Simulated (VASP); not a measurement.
# SrCd2Sb2 (P-3m1) in VASP: notebook

Runs on SrCd2Sb2. Level: PBEsol. Tasks: single point.

All numbers are computed with VASP 6.6.1; they aren't measurements. Logs are shortened: lines on timing, memory, paths and dates and some standing lists are left out, and cuts for length are marked.

### 1 The cell of the first run

The structure is trigonal, space group P-3m1 (No. 164). Conventional cell: a = 4.654 Å, b = 4.654 Å, c = 7.794 Å, α = 90.00°, β = 90.00°, γ = 120.00°. Within 4.4 Å of Sr (site symmetry -3m) lie 6 Sb at 3.32 Å and 6 Cd at 3.95 Å. Cd (site symmetry 3m) has 4 Sb at 2.85 to 2.96 Å and 3 Cd at 3.36 Å and 3 Sr at 3.95 Å within 4.0 Å. Within 3.8 Å of Sb (site symmetry 3m) lie 4 Cd at 2.85 to 2.96 Å and 3 Sr at 3.32 Å.

### 2 Single point, PBEsol (biaxial strain in the a-b plane: -1.0 %, then relaxed in part)

Input file INCAR:

```
PREC     = Accurate       # precision mode
ENCUT    = 520            # plane-wave cutoff, eV
EDIFF    = 1E-6           # SCF threshold, eV
ISMEAR   = 0              # smearing method
SIGMA    = 0.1            # smearing width, eV
LREAL    = False          # projectors in reciprocal space
LASPH    = True           # aspherical terms in the spheres
NELM     = 80             # most SCF steps
ALGO     = Normal         # electronic algorithm
ISIF     = 2              # what is computed and relaxed
LWAVE    = False          # write WAVECAR
LCHARG   = True           # write CHGCAR
GGA      = PS             # functional
LELF     = True           # ELF
LVHAR    = True         
NBANDS   = 30             # bands
```

Input file KPOINTS:

```
Automatic mesh
0
Gamma
  12 12 6
```

Input file POSCAR:

```
SrCd2Sb2
1.0
    4.6539565400      0.0000000000      0.0000000000
   -2.3269782700      4.0304445918      0.0000000000
    0.0000000000      0.0000000000      7.7943262928
Sr Cd Sb
1 2 2
Direct
    0.0000000000      0.0000000000      0.0000000000
    0.3333333333      0.6666666667      0.6293145198
    0.6666666667      0.3333333333      0.3706854802
    0.3333333333      0.6666666667      0.2493843358
    0.6666666667      0.3333333333      0.7506156642
```

Potentials or basis: VASP PAW PBE potentials, release 64 (Sr_sv, Cd, Sb).

Run with:

```
$ cat potpaw_PBE.64/Sr_sv/POTCAR potpaw_PBE.64/Cd/POTCAR potpaw_PBE.64/Sb/POTCAR > POTCAR
$ mpirun -np 1 vasp_std > vasp.out
```

OUTCAR:

```text
PREC = Accurate
   ENCUT = 520
   EDIFF = 1E-6
   ISMEAR = 0
   LREAL = False
   LASPH = True
   NELM = 80
   ISIF = 2
   GGA = PS

 ion  position               nearest neighbor table
   1  0.000  0.000  0.000-   4 3.32   5 3.32   5 3.32   4 3.32   5 3.32   4 3.32   2 3.95   3 3.95
                             2 3.95   3 3.95   3 3.95   2 3.95
   2  0.333  0.667  0.629-   5 2.85   5 2.85   5 2.85   4 2.96   3 3.36   3 3.36   3 3.36   1 3.95
                             1 3.95   1 3.95
   3  0.667  0.333  0.371-   4 2.85   4 2.85   4 2.85   5 2.96   2 3.36   2 3.36   2 3.36   1 3.95
                             1 3.95   1 3.95
   4  0.333  0.667  0.249-   3 2.85   3 2.85   3 2.85   2 2.96   1 3.32   1 3.32   1 3.32
   5  0.667  0.333  0.751-   2 2.85   2 2.85   2 2.85   3 2.96   1 3.32   1 3.32   1 3.32

  LATTYP: Found a hexagonal cell.
 ALAT       =     4.6539565400
 C/A-ratio  =     1.6747741896

  Lattice vectors:

 A1 = (   4.6539565400,   0.0000000000,   0.0000000000)
 A2 = (  -2.3269782700,   4.0304445918,   0.0000000000)
 A3 = (   0.0000000000,   0.0000000000,   7.7943262928)

Analysis of symmetry for initial positions (statically):
=====================================================================
 Subroutine PRICEL returns:
 Original cell was already a primitive cell.

 Routine SETGRP: Setting up the symmetry group for a
 hexagonal supercell.

 Subroutine GETGRP returns: Found 12 space group operations
 (whereof 12 operations were pure point group operations)
 out of a pool of 24 trial point group operations.

The static configuration has the point symmetry D_3d.

Analysis of symmetry for dynamics (positions and initial velocities):
=====================================================================
 Subroutine PRICEL returns:
 Original cell was already a primitive cell.

 Routine SETGRP: Setting up the symmetry group for a
 hexagonal supercell.

 Subroutine GETGRP returns: Found 12 space group operations
 (whereof 12 operations were pure point group operations)
 out of a pool of 24 trial point group operations.

The dynamic configuration has the point symmetry D_3d.

 Subroutine INISYM returns: Found 12 space group operations
 (whereof 12 operations are pure point group operations),
 and found     1 'primitive' translations

----------------------------------------------------------------------------------------

                                     Primitive cell

  volume of cell :     146.2022

  direct lattice vectors                    reciprocal lattice vectors
[... 98 lines left out ...]
   NFREE  =      0    steps in history (QN), initial steepest desc. (CG)
   ISIF   =      2    stress and relaxation
   ISYM   =      2    0-nonsym 1-usesym 2-fastsym
   POTIM  = 0.5000    time-step for ionic-motion
   TEBEG  =    0.0;   TEEND  =   0.0 temperature during run
   PSTRESS=    0.0 pullay stress
   NELECT =      44.0000    total number of electrons
   NUPDOWN=      -1.0000    fix difference up-down
   EMIN   =  10.00;   EMAX   =-10.00  energy-range for DOS
   EFERMI =   0.00;   METHOD = LEGACY
   ISMEAR =     0;   SIGMA  =   0.10  broadening in eV -4-tet -1-fermi 0-gaus
   EFERMI_NEDOS =   21; number of points for ismear=-14 and -15
   IALGO  =     38    algorithm
   IMIX   =      4    mixing-type and parameters
     AMIX     =   0.40;   BMIX     =  1.00
     AMIX_MAG =   1.60;   BMIX_MAG =  1.00
  volume/ion in A,a.u.               =      29.24       197.32
  Fermi-wavevector in a.u.,A,eV,Ry     =   1.097087  2.073194 16.375973  1.203600
  Thomas-Fermi vector in A             =   2.233441
   LORBIT       =      0    0 simple, 1 ext, 2 COOP (PROOUT), +10 PAW based schemes
   GGA     = PS    functional components
   LHFCALC =     F    Hartree Fock is set to
   AEXX    =    0.0000 exact exchange contribution
   IVDW    =     0    specifies the selected vdW correction
   LEPSILON=     F    determine dielectric tensor
   LRPA    =     F    only Hartree local field effects (RPA)
 non-spin polarized calculation
 Gauss-broadening in eV      SIGMA  =   0.10
  energy-cutoff  :      520.00
  volume of cell :      146.20
 maximum number of plane-waves:      3963
 NGX is ok and might be reduce to    36
   NGX = 17   NGY = 17   NGZ = 29

 number of electron      44.0000003 magnetization

 Free energy of the ion-electron system (eV)
  ---------------------------------------------------
  ext. energy  EPLUGINS =         0.00000000
  ---------------------------------------------------
  free energy    TOTEN  =       -15.86471074 eV

  energy without entropy =      -15.86438333  energy(sigma->0) =      -15.86454704

 E-fermi :   4.2344     XC(G=0):  -9.5924

 val. band max:        4.2037920892   @ k =   0.0000   0.0000   0.0000
 cond. band min:       4.3010241908   @ k =   0.0000   0.0000   0.1667
 fundamental gap:      0.0972321016
 Fermi energy:         4.2343828359

 k-point     1 :       0.0000    0.0000    0.0000
  band No.  band energies     occupation
      1     -31.5709      2.00000
      2     -13.6897      2.00000
      3     -13.5948      2.00000
      4     -13.5948      2.00000
      5      -6.3670      2.00000
      6      -5.9477      2.00000
[... 781 lines left out ...]
     29       7.5959      0.00000
     30       7.7932      0.00000

 [... further k-points ...]

------------------------ aborting loop because EDIFF is reached ----------------------------------------

  FORCE on cell =-STRESS in cart. coord.  units (eV):
  Direction    XX          YY          ZZ          XY          YZ          ZX
  --------------------------------------------------------------------------------------
  -------------------------------------------------------------------------------------
  Total        1.0628315      1.0628315      0.1934984      0.0000000     -0.0000000      0.0000000
  in kB       11.6471897     11.6471897      2.1204800      0.0000000     -0.0000000      0.0000000
  external PRESSURE =       8.4716198 kB  Pullay stress =       0.0000000 kB

 VOLUME and BASIS-vectors are now :
 -----------------------------------------------------------------------------
  energy-cutoff  :      520.00
  volume of cell :      146.20
      direct lattice vectors                 reciprocal lattice vectors
     4.653956540  0.000000000  0.000000000     0.214870936  0.124055793  0.000000000
    -2.326978270  4.030444592  0.000000000     0.000000000  0.248111586  0.000000000
     0.000000000  0.000000000  7.794326293     0.000000000  0.000000000  0.128298452

 POSITION                                       TOTAL-FORCE (eV/Angst)
 -----------------------------------------------------------------------------------
      0.00000      0.00000      0.00000        -0.000000      0.000000      0.000000
     -0.00000      2.68696      4.90508         0.000000      0.000000      0.006844
      2.32698      1.34348      2.88924         0.000000     -0.000000     -0.006844
     -0.00000      2.68696      1.94378         0.000000      0.000000     -0.012769
      2.32698      1.34348      5.85054        -0.000000     -0.000000      0.012769
 -----------------------------------------------------------------------------------
    total drift:                                0.000000     -0.000000      0.000000

  FREE ENERGIE OF THE ION-ELECTRON SYSTEM (eV)
  ---------------------------------------------------
  free  energy   TOTEN  =       -15.8647107371 eV

  energy  without entropy=      -15.8643833335  energy(sigma->0) =      -15.86454704
```

OSZICAR:

```text
N       E                     dE             d eps       ncg     rms          rms(c)
DAV:   1     0.291083828824E+03    0.29108E+03   -0.19859E+04  6000   0.132E+03
DAV:   2    -0.343166762767E+00   -0.29143E+03   -0.28237E+03  6620   0.315E+02
DAV:   3    -0.163069200092E+02   -0.15964E+02   -0.15820E+02  7912   0.740E+01
DAV:   4    -0.168567005017E+02   -0.54978E+00   -0.54854E+00  9390   0.896E+00
DAV:   5    -0.168632044519E+02   -0.65040E-02   -0.65034E-02  7484   0.103E+00    0.196E+01
DAV:   6    -0.159022133574E+02    0.96099E+00   -0.29269E+00  7150   0.132E+01    0.110E+01
DAV:   7    -0.158691353720E+02    0.33078E-01   -0.74637E-01  7136   0.409E+00    0.274E+00
DAV:   8    -0.158650584681E+02    0.40769E-02   -0.91693E-02  6698   0.252E+00    0.870E-01
DAV:   9    -0.158647623787E+02    0.29609E-03   -0.10014E-02  6858   0.832E-01    0.183E-01
DAV:  10    -0.158646929587E+02    0.69420E-04   -0.20347E-03  9114   0.387E-01    0.499E-02
DAV:  11    -0.158647018191E+02   -0.88604E-05   -0.16464E-04  6944   0.592E-02    0.371E-02
DAV:  12    -0.158647049678E+02   -0.31486E-05   -0.23297E-05  7414   0.285E-02    0.148E-02
DAV:  13    -0.158647109594E+02   -0.59916E-05   -0.10693E-05  6674   0.173E-02    0.789E-03
DAV:  14    -0.158647107371E+02    0.22232E-06   -0.94448E-07  4628   0.861E-03
   1 F= -.15864711E+02 E0= -.15864547E+02  d E =-.327404E-03
```

stdout:

```text
POSCAR found type information on POSCAR SrCdSb
 POSCAR found :  3 types and       5 ions
 scaLAPACK will be used
 -----------------------------------------------------------------------------
|                                                                             |
|                                                                             |
|     You enforced a specific xc type in the INCAR file but a different       |
|     I HOPE YOU KNOW WHAT YOU ARE DOING!                                     |
|                                                                             |
 -----------------------------------------------------------------------------

 LDA part: xc-table for (Slater+PW92), standard interpolation
 POSCAR, INCAR and KPOINTS ok, starting setup
 FFT: planning ... GRIDC
 FFT: planning ... GRID_SOFT
 FFT: planning ... GRID
 WAVECAR not read
 entering main loop
```

Run time: 12 min. Hardware: 1 thread of Intel Xeon 8259CL, shared host; peak memory 0.58 GiB.

What came out:

```yaml
Free_energy: -15.8647 eV
Pressure: 0.8 GPa
Largest_force: 0.013 eV/Å
Band_gap_on_the_k_mesh: 0.10 eV (least direct gap 0.24 eV)
```

Forces in eV/Å, atoms in the order of the input:
```
Sr   0.000  0.000  0.000
Cd   0.000  0.000  0.007
Cd   0.000  0.000 -0.007
Sb   0.000  0.000 -0.013
Sb   0.000  0.000  0.013
```

Caveat: the cell differs from its parent crystal (biaxial strain in the a-b plane: -1.0 %, then relaxed in part); semilocal functionals underestimate gaps, and a narrow one can read as zero; the PAW data sets were made with another functional, which shifts forces and pressure a little; spin-orbit coupling is left out, which moves the levels of the heavy elements.

### 3 Single point, PBEsol (30.49 Å³/atom)

This run uses another cell than the first one, of 30.49 Å³/atom.

Input file INCAR:

```
SYSTEM = SrCd2Sb2
ALGO = Fast
EDIFF = 1E-7
ENCUT = 520
GGA = PS
ISIF = 2
ISMEAR = 0
LASPH = .TRUE.
LCHARG = .FALSE.
LREAL = .FALSE.
LWAVE = .FALSE.
NBANDS = 30
NELM = 80
PREC = Accurate
SIGMA = 0.1
```

Input file KPOINTS:

```
k-points
0
G
  12 12 6
  0 0 0
```

Input file POSCAR:

```
SrCd2Sb2
1.0
    4.7419329710      0.0000000000      0.0000000000
   -2.3709664855      4.1066344159      0.0000000000
    0.0000000000      0.0000000000      7.8296011378
Sr Cd Sb
1 2 2
Direct
    0.0000000000      0.0000000000      0.0000000000
    0.3333333333      0.6666666667      0.6317283087
    0.6666666667      0.3333333333      0.3682716913
    0.3333333333      0.6666666667      0.2515548329
    0.6666666667      0.3333333333      0.7484451671
```

Potentials or basis: VASP PAW PBE potentials, release 64 (Sr_sv, Cd, Sb).

Run with:

```
$ cat potpaw_PBE.64/Sr_sv/POTCAR potpaw_PBE.64/Cd/POTCAR potpaw_PBE.64/Sb/POTCAR > POTCAR
$ mpirun -np 1 vasp_std > vasp.out
```

Wall time 9.2 min (1 thread of Intel Xeon Platinum 8559C (Emerald Rapids), shared host); peak memory 0.59 GiB.

It converged, with:

```yaml
Free_energy: -15.8641 eV
Pressure: -1.0 GPa
Largest_force: 0.012 eV/Å
Band_gap_on_the_k_mesh: zero (bands 22 and 23 overlap by 0.09 eV)
```

Forces on the atoms (eV/Å):
```
Sr   0.000  0.000  0.000
Cd   0.000  0.000  0.012
Cd   0.000  0.000 -0.012
Sb   0.000  0.000 -0.012
Sb   0.000  0.000  0.012
```

Levels at points of the mesh, in eV from the Fermi level:
| k point | band 20 | band 21 | band 22 | band 23 | band 24 | band 25 |
| --- | --- | --- | --- | --- | --- | --- |
| (0.00, 0.00, 0.00) | -0.24 | 0.04 | 0.04 | 0.19 | 0.53 | 1.92 |
| (0.50, 0.00, 0.00) | -2.03 | -2.01 | -1.29 | 0.44 | 2.11 | 2.33 |
| (0.00, 0.00, 0.50) | -0.80 | -0.68 | -0.68 | 0.00 | 1.27 | 2.33 |
| (0.50, 0.00, 0.50) | -2.18 | -1.04 | -0.98 | 1.00 | 1.21 | 1.34 |

Caveat: semilocal functionals underestimate gaps, and a narrow one can read as zero; the PAW data sets were made with another functional, which shifts forces and pressure a little; spin-orbit coupling is left out, which moves the levels of the heavy elements.

### 4 Single point, PBEsol (31.38 Å³/atom)

This run uses another cell than the first one, of 31.38 Å³/atom.

Input file INCAR:

```
PREC = Accurate
ENCUT = 520
EDIFF = 1E-7
ISMEAR = 0
SIGMA = 0.1
LREAL = F
LASPH = T
NELM = 80
ALGO = Fast
ISIF = 2
LWAVE = F
LCHARG = F
GGA = PS
NBANDS = 30
```

Input file KPOINTS:

```
regular mesh
0
Gamma
  12 12 6
```

Input file POSCAR:

```
SrCd2Sb2
1.0
    4.7813355425      0.0000000000      0.0000000000
   -2.3906677713      4.1407580438      0.0000000000
    0.0000000000      0.0000000000      7.9253902362
Sr Cd Sb
1 2 2
Direct
    0.0000000000      0.0000000000      0.0000000000
    0.3333333333      0.6666666667      0.6317979801
    0.6666666667      0.3333333333      0.3682020199
    0.3333333333      0.6666666667      0.2537554852
    0.6666666667      0.3333333333      0.7462445148
```

Run with:

```
$ cat potpaw_PBE.64/Sr_sv/POTCAR potpaw_PBE.64/Cd/POTCAR potpaw_PBE.64/Sb/POTCAR > POTCAR
$ mpirun -np 1 vasp_std > vasp.out
```

Run time: 8.1 min. Hardware: 1 thread of Intel Xeon Platinum 8559C (Emerald Rapids), shared host; peak memory 0.6 GiB.

The run converged. Its results:

| Property | Result |
| --- | --- |
| Free energy | -15.8222 eV |
| Pressure | -2.0 GPa |
| Largest force | 0.012 eV/Å |
| Band gap on the k mesh | zero (bands 22 and 23 overlap by 0.13 eV) |

Forces on the atoms (eV/Å):
```
Sr   0.000  0.000  0.000
Cd   0.000  0.000  0.012
Cd   0.000  0.000 -0.012
Sb   0.000  0.000 -0.011
Sb   0.000  0.000  0.011
```

Levels at points of the mesh, in eV from the Fermi level:
```
           k point  band 20  band 21  band 22  band 23  band 24  band 25
(0.00, 0.00, 0.00)    -0.23     0.05     0.05     0.14     0.44     1.95
(0.50, 0.00, 0.00)    -1.95    -1.90    -1.22     0.47     2.06     2.30
(0.00, 0.00, 0.50)    -0.72    -0.64    -0.64    -0.04     1.24     2.37
(0.50, 0.00, 0.50)    -2.09    -1.00    -0.94     1.05     1.21     1.30
```

Caveat: semilocal functionals underestimate gaps, and a narrow one can read as zero; the PAW data sets were made with another functional, which shifts forces and pressure a little; spin-orbit coupling is left out, which moves the levels of the heavy elements.

### 5 Single point, PBEsol (27.83 Å³/atom)

This run uses another cell than the first one, of 27.83 Å³/atom.

Input file INCAR:

```
ALGO = Normal
EDIFF = 1E-6
ENCUT = 520
GGA = PS
ISIF = 2
ISMEAR = 0
LASPH = T
LCHARG = T
LELF = T
LREAL = F
LVHAR = T
LWAVE = F
NBANDS = 30
NELM = 100
PREC = Accurate
SIGMA = 0.1
```

Input file KPOINTS:

```
k-points
0
Gamma
  12 12 6
```

Input file POSCAR:

```
SrCd2Sb2
1.0
    4.6191843746      0.0000000000      0.0000000000
   -2.3095921873      4.0003310132      0.0000000000
    0.0000000000      0.0000000000      7.5302690590
Sr Cd Sb
1 2 2
Direct
    0.0000000000      0.0000000000      0.0000000000
    0.3333333333      0.6666666667      0.6320921272
    0.6666666667      0.3333333333      0.3679078728
    0.3333333333      0.6666666667      0.2447986845
    0.6666666667      0.3333333333      0.7552013155
```

Run with:

```
$ cat potpaw_PBE.64/Sr_sv/POTCAR potpaw_PBE.64/Cd/POTCAR potpaw_PBE.64/Sb/POTCAR > POTCAR
$ mpirun -np 1 vasp_std > vasp.out
```

Run time: 4.3 min. Hardware: 1 thread of Intel Xeon Platinum 8559C (Emerald Rapids), shared host; peak memory 0.54 GiB.

The run converged. Its results:

* Free energy: -15.7855 eV
* Pressure: 3.3 GPa
* Largest force: 0.011 eV/Å
* Band gap on the k mesh: 0.10 eV (least direct gap 0.27 eV)

Forces on the atoms (eV/Å):
```
Sr   0.000  0.000  0.000
Cd   0.000  0.000 -0.002
Cd   0.000  0.000  0.002
Sb   0.000  0.000 -0.011
Sb   0.000  0.000  0.011
```

Levels at points of the mesh, in eV from the valence-band top:
| k point | band 19 | band 20 | band 21 | band 22 | band 23 | band 24 | band 25 | band 26 |
| --- | --- | --- | --- | --- | --- | --- | --- | --- |
| (0.00, 0.00, 0.00) | -1.54 | -0.33 | 0.00 | 0.00 | 0.34 | 0.81 | 1.79 | 2.10 |
| (0.50, 0.00, 0.00) | -2.99 | -2.38 | -2.32 | -1.53 | 0.34 | 2.23 | 2.42 | 4.06 |
| (0.00, 0.00, 0.50) | -1.09 | -1.09 | -0.80 | -0.80 | 0.13 | 1.33 | 2.15 | 2.15 |
| (0.50, 0.00, 0.50) | -2.56 | -2.52 | -1.21 | -1.12 | 0.78 | 1.19 | 1.48 | 1.86 |

Caveat: the cell stands under pressure; semilocal functionals underestimate gaps, and a narrow one can read as zero; the PAW data sets were made with another functional, which shifts forces and pressure a little; spin-orbit coupling is left out, which moves the levels of the heavy elements.

### 6 Summary

| cell | gap on the mesh (eV) | pressure (GPa) | largest force (eV/Å) |
| --- | --- | --- | --- |
| a = 4.654, b = 4.654, c = 7.794 Å, angles 90.0, 90.0, 120.0°, 5 atoms, atomic positions A | 0.10 | 0.8 | 0.01 |
| a = 4.742, b = 4.742, c = 7.830 Å, angles 90.0, 90.0, 120.0°, 5 atoms, atomic positions B | none | -1.0 | 0.01 |
| a = 4.781, b = 4.781, c = 7.925 Å, angles 90.0, 90.0, 120.0°, 5 atoms, atomic positions C | none | -2.0 | 0.01 |
| a = 4.619, b = 4.619, c = 7.530 Å, angles 90.0, 90.0, 120.0°, 5 atoms, atomic positions D | 0.10 | 3.3 | 0.01 |

Alike in all rows: task single point; level PBEsol; potentials or basis VASP PAW PBE potentials, release 64 (Sr_sv, Cd, Sb); no spin polarisation; k mesh 12 × 12 × 6; cutoff (eV) 520; smearing gaussian 0.1 eV.

Caveats: semilocal functionals underestimate gaps, and a narrow one can read as zero; the PAW data sets were made with another functional, which shifts forces and pressure a little; spin-orbit coupling is left out, which moves the levels of the heavy elements; the cell stands under pressure (at least some runs).

Absolute energies hang on the potentials; compare differences alone.

The gap in the log of VASP goes by the Fermi energy; the results here count the filled bands.